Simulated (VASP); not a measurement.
# Li28F27 (a cell with a defect) in VASP: single point with HSE06

Aim: the single point of Li28F27 (a cell with a defect) with HSE06.

Everything below comes from runs of VASP 6.6.1. Logs are shortened: lines on timing, memory, paths and dates and some standing lists are left out, and cuts for length are marked.

### 1 The cell of the first run

The cell holds a defect, 55 atoms: a = 8.499 Å, b = 8.499 Å, c = 8.499 Å, α = 60.00°, β = 60.00°, γ = 60.00°.

### 2 Single point, HSE06

File POSCAR:

```
Li28F27
1.0
    0.0000000000      6.0098815534      6.0098815534
    6.0098815534      0.0000000000      6.0098815534
    6.0098815534      6.0098815534      0.0000000000
Li F
28 27
Direct
    0.0022026807      0.0032718924      0.0031237569
    0.0023863891     -0.0106993267      0.3462363086
   -0.0010382733      0.0226684762      0.6646056379
    0.0023628297      0.3463920673     -0.0108600396
    0.0020929504      0.3325153573      0.3323604241
    0.0053100823      0.3129623838      0.6708765768
   -0.0010418294      0.6647503266      0.0225214236
    0.0052997324      0.6710247882      0.3128221567
   -0.0495585747      0.6158171378      0.6156844256
    0.3361601649      0.0018273404      0.0016740395
    0.3396437116      0.0053635984      0.3308430231
    0.3374001011      0.0032092443      0.6677232179
    0.3396407507      0.3309912978      0.0052157871
    0.3390012903      0.3302666913      0.3301226285
    0.3234999162      0.3464449456      0.6675456364
    0.3374044538      0.6678720495      0.0030645680
    0.3235132171      0.6676992828      0.3462815255
    0.3570460715      0.6645454696      0.6644137944
    0.6653218908      0.0052837747      0.0051355567
    0.6646669465      0.0046574439      0.3302233332
    0.6804979865     -0.0105459800      0.6676045747
    0.6646542640      0.3303758447      0.0045118219
    0.6681757027      0.3338100467      0.3336610430
    0.6667079239      0.3324756368      0.6676203002
    0.6805190404      0.6677523031     -0.0107140808
    0.6667025548      0.6677689496      0.3323263763
    0.6472441556      0.6709726184      0.6708192860
    0.0542592043      0.7196157398      0.7194611516
    0.1699362057      0.1675952208      0.1674418847
    0.1696124730      0.1677936145      0.5002612127
    0.1706159696      0.1655821760      0.8362396897
    0.1696013597      0.5004120600      0.1676510007
    0.1625936321      0.4764281971      0.4762868420
    0.1931184360      0.5072253585      0.8592858440
    0.1706180468      0.8363847693      0.1654345137
    0.1930952549      0.8594495663      0.5070557562
    0.1732298683      0.8392963297      0.8391397516
    0.5021532405      0.1678248625      0.1676758900
    0.5023437702      0.1681082278      0.4998961353
    0.5018277322      0.1676130138      0.8354704464
    0.5023409265      0.5000424530      0.1679613529
    0.5044775535      0.4992734321      0.4991196378
    0.5021433683      0.5003299897      0.8351320622
    0.5018277698      0.8356212346      0.1674636618
    0.5021339148      0.8352758348      0.5001870016
    0.5000673111      0.8362772631      0.8361298745
    0.8343387631      0.1680897763      0.1679433860
    0.8336479044      0.1699221880      0.4992368671
    0.8345969949      0.1678192547      0.8352231592
    0.8336453803      0.4993870364      0.1697702702
    0.8306253538      0.4965346680      0.4963842224
    0.8106962516      0.4770328839      0.8285548549
    0.8345901681      0.8353747032      0.1676711924
    0.8106996196      0.8286945651      0.4768925905
    0.8410259459      0.8588531999      0.8586957990
```

File INCAR.step1:

```
SYSTEM = Li28F27
PREC     = Accurate       ! precision mode
ENCUT    = 520            ! plane-wave cutoff, eV
EDIFF    = 1E-5           ! SCF threshold, eV
ISMEAR   = 0              ! smearing method
SIGMA    = 0.01           ! smearing width, eV
LREAL    = Auto         
LASPH    = .TRUE.         ! aspherical terms in the spheres
NELM     = 100            ! most SCF steps
ALGO     = Normal         ! electronic algorithm
ISIF     = 2              ! what is computed and relaxed
LWAVE    = .TRUE.         ! write WAVECAR
LCHARG   = .FALSE.        ! write CHGCAR
GGA      = PE             ! functional
NELECT   = 274.0        
NBANDS   = 170            ! bands
LUSENCCL = .FALSE.
```

File INCAR.step2:

```
SYSTEM = Li28F27
PREC     = Accurate       ! precision mode
ENCUT    = 520            ! plane-wave cutoff, eV
EDIFF    = 1E-6           ! SCF threshold, eV
ISMEAR   = 0              ! smearing method
SIGMA    = 0.01           ! smearing width, eV
LREAL    = Auto         
LASPH    = .TRUE.         ! aspherical terms in the spheres
NELM     = 100            ! most SCF steps
ALGO     = Normal         ! electronic algorithm
ISIF     = 2              ! what is computed and relaxed
LWAVE    = .FALSE.        ! write WAVECAR
LCHARG   = .FALSE.        ! write CHGCAR
GGA      = PE             ! functional
LHFCALC  = .TRUE.         ! exact exchange
HFSCREEN = 0.2079         ! screening, 1/A
PRECFOCK = Fast         
ISTART   = 1            
NELECT   = 274.0        
NBANDS   = 170            ! bands
LUSENCCL = .FALSE.
```

File KPOINTS:

```
regular mesh
0
G
  1 1 1
  0 0 0
```

Potentials or basis: VASP PAW PBE potentials, release 64 (Li_sv, F).

Started as:

```sh
$ cat potpaw_PBE.64/Li_sv/POTCAR potpaw_PBE.64/F/POTCAR > POTCAR
$ cp INCAR.step1 INCAR
$ mpirun -np 1 vasp_gam > vasp.out
$ cp INCAR.step2 INCAR
$ mpirun -np 1 vasp_gam > vasp.out
```

OUTCAR:

```text
SYSTEM = Li28F27
   PREC = Accurate
   ENCUT = 520
   EDIFF = 1E-6
   ISMEAR = 0
   LREAL = Auto
   LASPH = .TRUE.
   NELM = 100
   ISIF = 2
   GGA = PE
   LHFCALC = .TRUE.
   HFSCREEN = 0.2079
   PRECFOCK = Fast
   ISTART = 1
   NELECT = 274.0

 ion  position               nearest neighbor table
   1  0.002  0.003  0.003-  37 1.97  47 1.98  31 1.99  35 1.99  49 2.02  53 2.02
   2  0.002  0.989  0.346-  48 2.01  35 2.01  29 2.08  47 2.08  36 2.15  54 2.16
   3  0.999  0.023  0.665-  49 1.90  30 1.90  36 1.95  55 1.95  48 1.99  37 2.10  28 2.21   6 2.52

   4  0.002  0.346  0.989-  50 2.01  31 2.01  29 2.08  47 2.08  34 2.15  52 2.16
   5  0.002  0.333  0.332-  51 1.97  29 1.98  50 1.99  48 1.99  32 2.02  30 2.02
   6  0.005  0.313  0.671-  30 1.90  49 1.90  33 1.95  52 1.96  31 1.99  51 2.10   9 2.21   3 2.52

   7  0.999  0.665  0.023-  32 1.90  53 1.90  34 1.95  55 1.95  50 1.99  37 2.10  28 2.21   8 2.52

   8  0.005  0.671  0.313-  32 1.90  53 1.90  33 1.95  54 1.95  35 1.99  51 2.10   9 2.21   7 2.52

   9  0.950  0.616  0.616-  33 1.79  52 1.79  54 1.79  28 2.16   6 2.21   8 2.21  27 2.21
  10  0.336  0.002  0.002-  31 1.99  35 1.99  46 1.99  40 1.99  44 1.99  29 1.99
  11  0.340  0.005  0.331-  36 1.78  38 1.95  45 1.99  30 1.99  29 2.00  44 2.00
  12  0.337  0.003  0.668-  37 1.97  39 1.98  31 1.99  46 1.99  30 2.01  45 2.02
  13  0.340  0.331  0.005-  34 1.78  38 1.95  43 1.99  32 1.99  29 2.00  40 2.00
  14  0.339  0.330  0.330-  33 1.78  38 1.95  30 1.99  32 2.00  41 2.00  39 2.00
  15  0.323  0.346  0.668-  31 2.01  42 2.01  39 2.08  40 2.08  33 2.16  34 2.16
  16  0.337  0.668  0.003-  37 1.97  41 1.98  35 1.99  46 1.99  32 2.02  43 2.02
  17  0.324  0.668  0.346-  35 2.01  42 2.01  41 2.08  44 2.08  33 2.16  36 2.16
  18  0.357  0.665  0.664-  43 1.90  45 1.90  34 1.95  36 1.95  42 1.99  37 2.10  28 2.21  27 2.52

  19  0.665  0.005  0.005-  55 1.78  38 1.95  53 1.99  49 1.99  44 2.00  40 2.00
  20  0.665  0.005  0.330-  54 1.78  38 1.95  53 1.99  45 2.00  47 2.00  39 2.00
  21  0.680  0.989  0.668-  46 2.01  48 2.01  39 2.08  40 2.08  54 2.15  55 2.15
  22  0.665  0.330  0.005-  52 1.78  38 1.95  49 1.99  43 2.00  41 2.00  47 2.00
  23  0.668  0.334  0.334-  42 1.99  50 1.99  48 1.99  47 1.99  39 1.99  41 1.99
  24  0.667  0.332  0.668-  51 1.97  40 1.98  42 1.99  48 1.99  43 2.02  49 2.02
  25  0.681  0.668  0.989-  46 2.01  50 2.01  41 2.08  44 2.08  52 2.15  55 2.15
  26  0.667  0.668  0.332-  51 1.97  44 1.98  42 1.99  50 1.99  45 2.02  53 2.02
  27  0.647  0.671  0.671-  45 1.90  43 1.90  54 1.95  52 1.95  46 1.99  51 2.10   9 2.21  18 2.52

  28  0.054  0.720  0.719-  36 1.79  34 1.79  55 1.79   9 2.16  18 2.21   3 2.21   7 2.21
  29  0.170  0.168  0.167-   5 1.98  10 1.99  13 2.00  11 2.00   2 2.08   4 2.08
  30  0.170  0.168  0.500-   3 1.90   6 1.90  11 1.99  14 1.99  12 2.01   5 2.02
  31  0.171  0.166  0.836-   1 1.99  12 1.99  10 1.99   6 1.99   4 2.01  15 2.01
  32  0.170  0.500  0.168-   7 1.90   8 1.90  13 1.99  14 2.00  16 2.02   5 2.02
  33  0.163  0.476  0.476-  14 1.78   9 1.79   6 1.95   8 1.95  15 2.16  17 2.16
  34  0.193  0.507  0.859-  13 1.78  28 1.79   7 1.95  18 1.95   4 2.15  15 2.16
[... 19 lines left out ...]
  54  0.811  0.829  0.477-  20 1.78   9 1.79  27 1.95   8 1.95  21 2.15   2 2.16
  55  0.841  0.859  0.859-  19 1.78  28 1.79   3 1.95   7 1.95  25 2.15  21 2.15

  LATTYP: Found a face centered cubic cell.
 ALAT       =    12.0197631068

  Lattice vectors:

 A1 = (   0.0000000000,   6.0098815534,   6.0098815534)
 A2 = (   6.0098815534,   0.0000000000,   6.0098815534)
 A3 = (   6.0098815534,   6.0098815534,   0.0000000000)

Analysis of symmetry for initial positions (statically):
=====================================================================
 Subroutine PRICEL returns:
 Original cell was already a primitive cell.

 Routine SETGRP: Setting up the symmetry group for a
 face centered cubic supercell.

 Subroutine GETGRP returns: Found  1 space group operations
 (whereof  1 operations were pure point group operations)
 out of a pool of 48 trial point group operations.

The static configuration has the point symmetry C_1 .

Analysis of symmetry for dynamics (positions and initial velocities):
[... 183 lines left out ...]
 SYSTEM =  Li28F27
   PREC   = accura    normal or accurate (medium, high low for compatibility)
   ISTART =      1    job   : 0-new  1-cont  2-samecut
   ICHARG =      0    charge: 1-file 2-atom 10-const
   ISPIN  =      1    spin polarized calculation?
   LNONCOLLINEAR =      F non collinear calculations
   LSORBIT =      F    spin-orbit coupling
   LASPH  =      T    aspherical Exc in radial PAW
   ENCUT  =  520.0 eV  38.22 Ry    6.18 a.u.  15.80 15.80 15.80*2*pi/ulx,y,z
   NELM   =    100;   NELMIN=  2; NELMDL=  0     # of ELM steps
   EDIFF  = 0.1E-05   stopping-criterion for ELM
   LREAL  =      T    real-space projection
   EDIFFG = 0.1E-04   stopping-criterion for IOM
   NSW    =      0    number of steps for IOM
   IBRION =     -1    ionic relax: 0-MD 1-quasi-New 2-CG
   NFREE  =      0    steps in history (QN), initial steepest desc. (CG)
   ISIF   =      2    stress and relaxation
   ISYM   =      3    0-nonsym 1-usesym 2-fastsym
   POTIM  = 0.5000    time-step for ionic-motion
   TEBEG  =    0.0;   TEEND  =   0.0 temperature during run
   PSTRESS=    0.0 pullay stress
   NELECT =     274.0000    total number of electrons
   NUPDOWN=      -1.0000    fix difference up-down
   EMIN   =  10.00;   EMAX   =-10.00  energy-range for DOS
   EFERMI =   0.00;   METHOD = LEGACY
   ISMEAR =     0;   SIGMA  =   0.01  broadening in eV -4-tet -1-fermi 0-gaus
   EFERMI_NEDOS =   21; number of points for ismear=-14 and -15
   IALGO  =     38    algorithm
   IMIX   =      1    mixing-type and parameters
     AMIX     =   0.40;   BMIX     =  1.00
     AMIX_MAG =   1.60;   BMIX_MAG =  1.00
  volume/ion in A,a.u.               =       7.89        53.27
  Fermi-wavevector in a.u.,A,eV,Ry     =   1.404265  2.653676 26.830152  1.971961
  Thomas-Fermi vector in A             =   2.526844
   LORBIT       =      0    0 simple, 1 ext, 2 COOP (PROOUT), +10 PAW based schemes
   GGA     = PE    functional components
   LHFCALC =     T    Hartree Fock is set to
   PRECFOCK=fast      Normal, Fast or Accurate (Low or Medium for compatibility)
   ENCUT4O =  -1.0   cutoff for four orbital integrals eV
   NKREDX  =     1    reduce k-point grid by
   NKREDY  =     1    reduce k-point grid by
   NKREDZ  =     1    reduce k-point grid by
   AEXX    =    0.2500 exact exchange contribution
   HFSCREEN=    0.2079 screening length (either q_TF or 0.3 A-1)
   HFSCREENC=   0.2079 screening length for correlation (either q_TF or 0.3 A-1)
   ENCUTFOCK=  -1.0 apply spherical cutoff to Coloumb kernel
   IVDW    =     0    specifies the selected vdW correction
   LEPSILON=     F    determine dielectric tensor
   LRPA    =     F    only Hartree local field effects (RPA)
 non-spin polarized calculation
 Gauss-broadening in eV      SIGMA  =   0.01
  energy-cutoff  :      520.00
  volume of cell :      434.14
 maximum number of plane-waves:      5824
 NGX is ok and might be reduce to    64
  NGX = 32; NGY = 32; NGZ = 32

 number of electron     274.0000037 magnetization

 Free energy of the ion-electron system (eV)
  ---------------------------------------------------
  ext. energy  EPLUGINS =         0.00000000
  ---------------------------------------------------
  free energy    TOTEN  =      -296.45404086 eV

  energy without entropy =     -296.45404086  energy(sigma->0) =     -296.45404086

 E-fermi :   7.1781     XC(G=0):  -8.3408

 val. band max:        7.0424901090   @ k =   0.0000   0.0000   0.0000
 cond. band min:       9.3529875282   @ k =   0.0000   0.0000   0.0000
 fundamental gap:      2.3104974192
 Fermi energy:         7.1780991672

 k-point     1 :       0.0000    0.0000    0.0000
  band No.  band energies     occupation
      1     -45.6184      2.00000
      2     -45.6085      2.00000
      3     -45.5953      2.00000
      4     -45.5950      2.00000
      5     -45.5929      2.00000
      6     -45.5929      2.00000
[... 141 lines left out ...]
    148      12.1944      0.00000
    149      12.5343      0.00000
 [bands above 149 left out]

------------------------ aborting loop because EDIFF is reached ----------------------------------------

  FORCE on cell =-STRESS in cart. coord.  units (eV):
  Direction    XX          YY          ZZ          XY          YZ          ZX
  --------------------------------------------------------------------------------------
  -------------------------------------------------------------------------------------
  Total       26.1131552     26.0916378     26.0959336      5.2468014      5.2780581      5.2502866
  in kB       96.3700755     96.2906659     96.3065192     19.3632152     19.4785676     19.3760772
  external PRESSURE =      96.3224202 kB  Pullay stress =       0.0000000 kB

 VOLUME and BASIS-vectors are now :
 -----------------------------------------------------------------------------
  energy-cutoff  :      520.00
  volume of cell :      434.14
      direct lattice vectors                 reciprocal lattice vectors
     0.000000000  6.009881553  6.009881553    -0.083196315  0.083196315  0.083196315
     6.009881553  0.000000000  6.009881553     0.083196315 -0.083196315  0.083196315
     6.009881553  6.009881553  0.000000000     0.083196315  0.083196315 -0.083196315

 POSITION                                       TOTAL-FORCE (eV/Angst)
 -----------------------------------------------------------------------------------
      0.03844      0.03201      0.03290         0.001289     -0.006564     -0.006534
      8.02642      2.09518      5.95992         0.000039     -0.003118      0.001152
      4.13044      9.99784      6.13988         0.003412     -0.002312      0.003825
      8.02639      5.95881      2.09598         0.000238      0.001158     -0.004165
      3.99582      2.01003      2.01096        -0.002178      0.002798      0.002954
      5.91276      4.06380      1.91278         0.000113      0.001200     -0.006663
[... 47 lines left out ...]
      7.84642      7.73828      9.85256         0.008262      0.034068      0.012306
     10.32227     10.21513     10.21607        -0.030337     -0.007254     -0.007260
 -----------------------------------------------------------------------------------
    total drift:                                0.007606     -0.013063     -0.009794

  FREE ENERGIE OF THE ION-ELECTRON SYSTEM (eV)
  ---------------------------------------------------
  free  energy   TOTEN  =      -296.4540408556 eV

  energy  without entropy=     -296.4540408556  energy(sigma->0) =     -296.45404086
```

Wall time 6.3 min (1 × NVIDIA H100 80GB with 1 thread of AMD EPYC 7R13 (Zen 3), shared host); peak memory 1.5 GiB.

What came out:

* Free energy: -296.4540 eV
* Largest force: 0.038 eV/Å

Forces on the atoms (eV/Å):
```
Li   0.001 -0.007 -0.007
Li   0.000 -0.003  0.001
Li   0.003 -0.002  0.004
Li   0.000  0.001 -0.004
Li  -0.002  0.003  0.003
Li   0.000  0.001 -0.007
Li   0.003  0.004 -0.002
Li   0.001 -0.007  0.001
Li   0.025  0.019  0.019
Li   0.008  0.010  0.010
Li  -0.007 -0.002  0.034
Li  -0.005 -0.005  0.006
Li  -0.006  0.035 -0.003
Li  -0.036  0.009  0.008
Li   0.000  0.000  0.002
Li  -0.006  0.007 -0.005
Li   0.000  0.002  0.000
Li   0.000  0.002  0.002
Li   0.037 -0.006 -0.006
Li   0.006 -0.034  0.005
Li  -0.001 -0.005  0.004
Li   0.006  0.005 -0.034
Li  -0.003 -0.011 -0.011
Li   0.003  0.001 -0.002
Li  -0.001  0.004 -0.004
Li   0.004 -0.002  0.001
Li   0.000 -0.004 -0.004
Li  -0.019 -0.020 -0.021
F    0.004 -0.001 -0.001
F   -0.004  0.000  0.002
F    0.012  0.004  0.015
F   -0.004  0.002  0.001
F    0.031  0.007  0.008
F   -0.011 -0.033 -0.009
F    0.012  0.015  0.004
F   -0.011 -0.008 -0.033
F    0.003  0.006  0.005
F   -0.005 -0.001  0.000
F    0.003  0.000 -0.003
F   -0.001  0.001  0.005
F    0.003 -0.004  0.001
F    0.000 -0.016 -0.016
F    0.002  0.004 -0.005
F    0.000  0.005  0.001
F    0.002 -0.005  0.003
F    0.001  0.012  0.013
F   -0.009  0.002  0.002
F   -0.013 -0.003 -0.015
F    0.003  0.001 -0.004
F   -0.014 -0.015 -0.003
F   -0.006 -0.004 -0.003
F    0.008  0.012  0.035
F    0.003 -0.002  0.001
F    0.008  0.034  0.012
F   -0.030 -0.007 -0.007
```

Levels at points of the mesh, in eV from the Fermi level:
```csv
k point,band 135,band 136,band 137,band 138,band 139,band 140
"(0.00, 0.00, 0.00)",-9.60,-9.50,-0.14,2.17,2.54,2.54
```

Caveat: the k points lie up to 0.91 Å⁻¹ apart, too coarse for converged energies, forces and pressures; the cell carries a net charge on a neutralising background, which shifts energy and pressure; the cell is charged against a uniform background, so pressure and absolute levels hang on convention; the cutoff is under 1.25 times the usual one of these potentials, so pressure, stress and relaxed cells hold a basis-set (Pulay) error; the PAW data sets were made with another functional, which shifts forces and pressure a little.
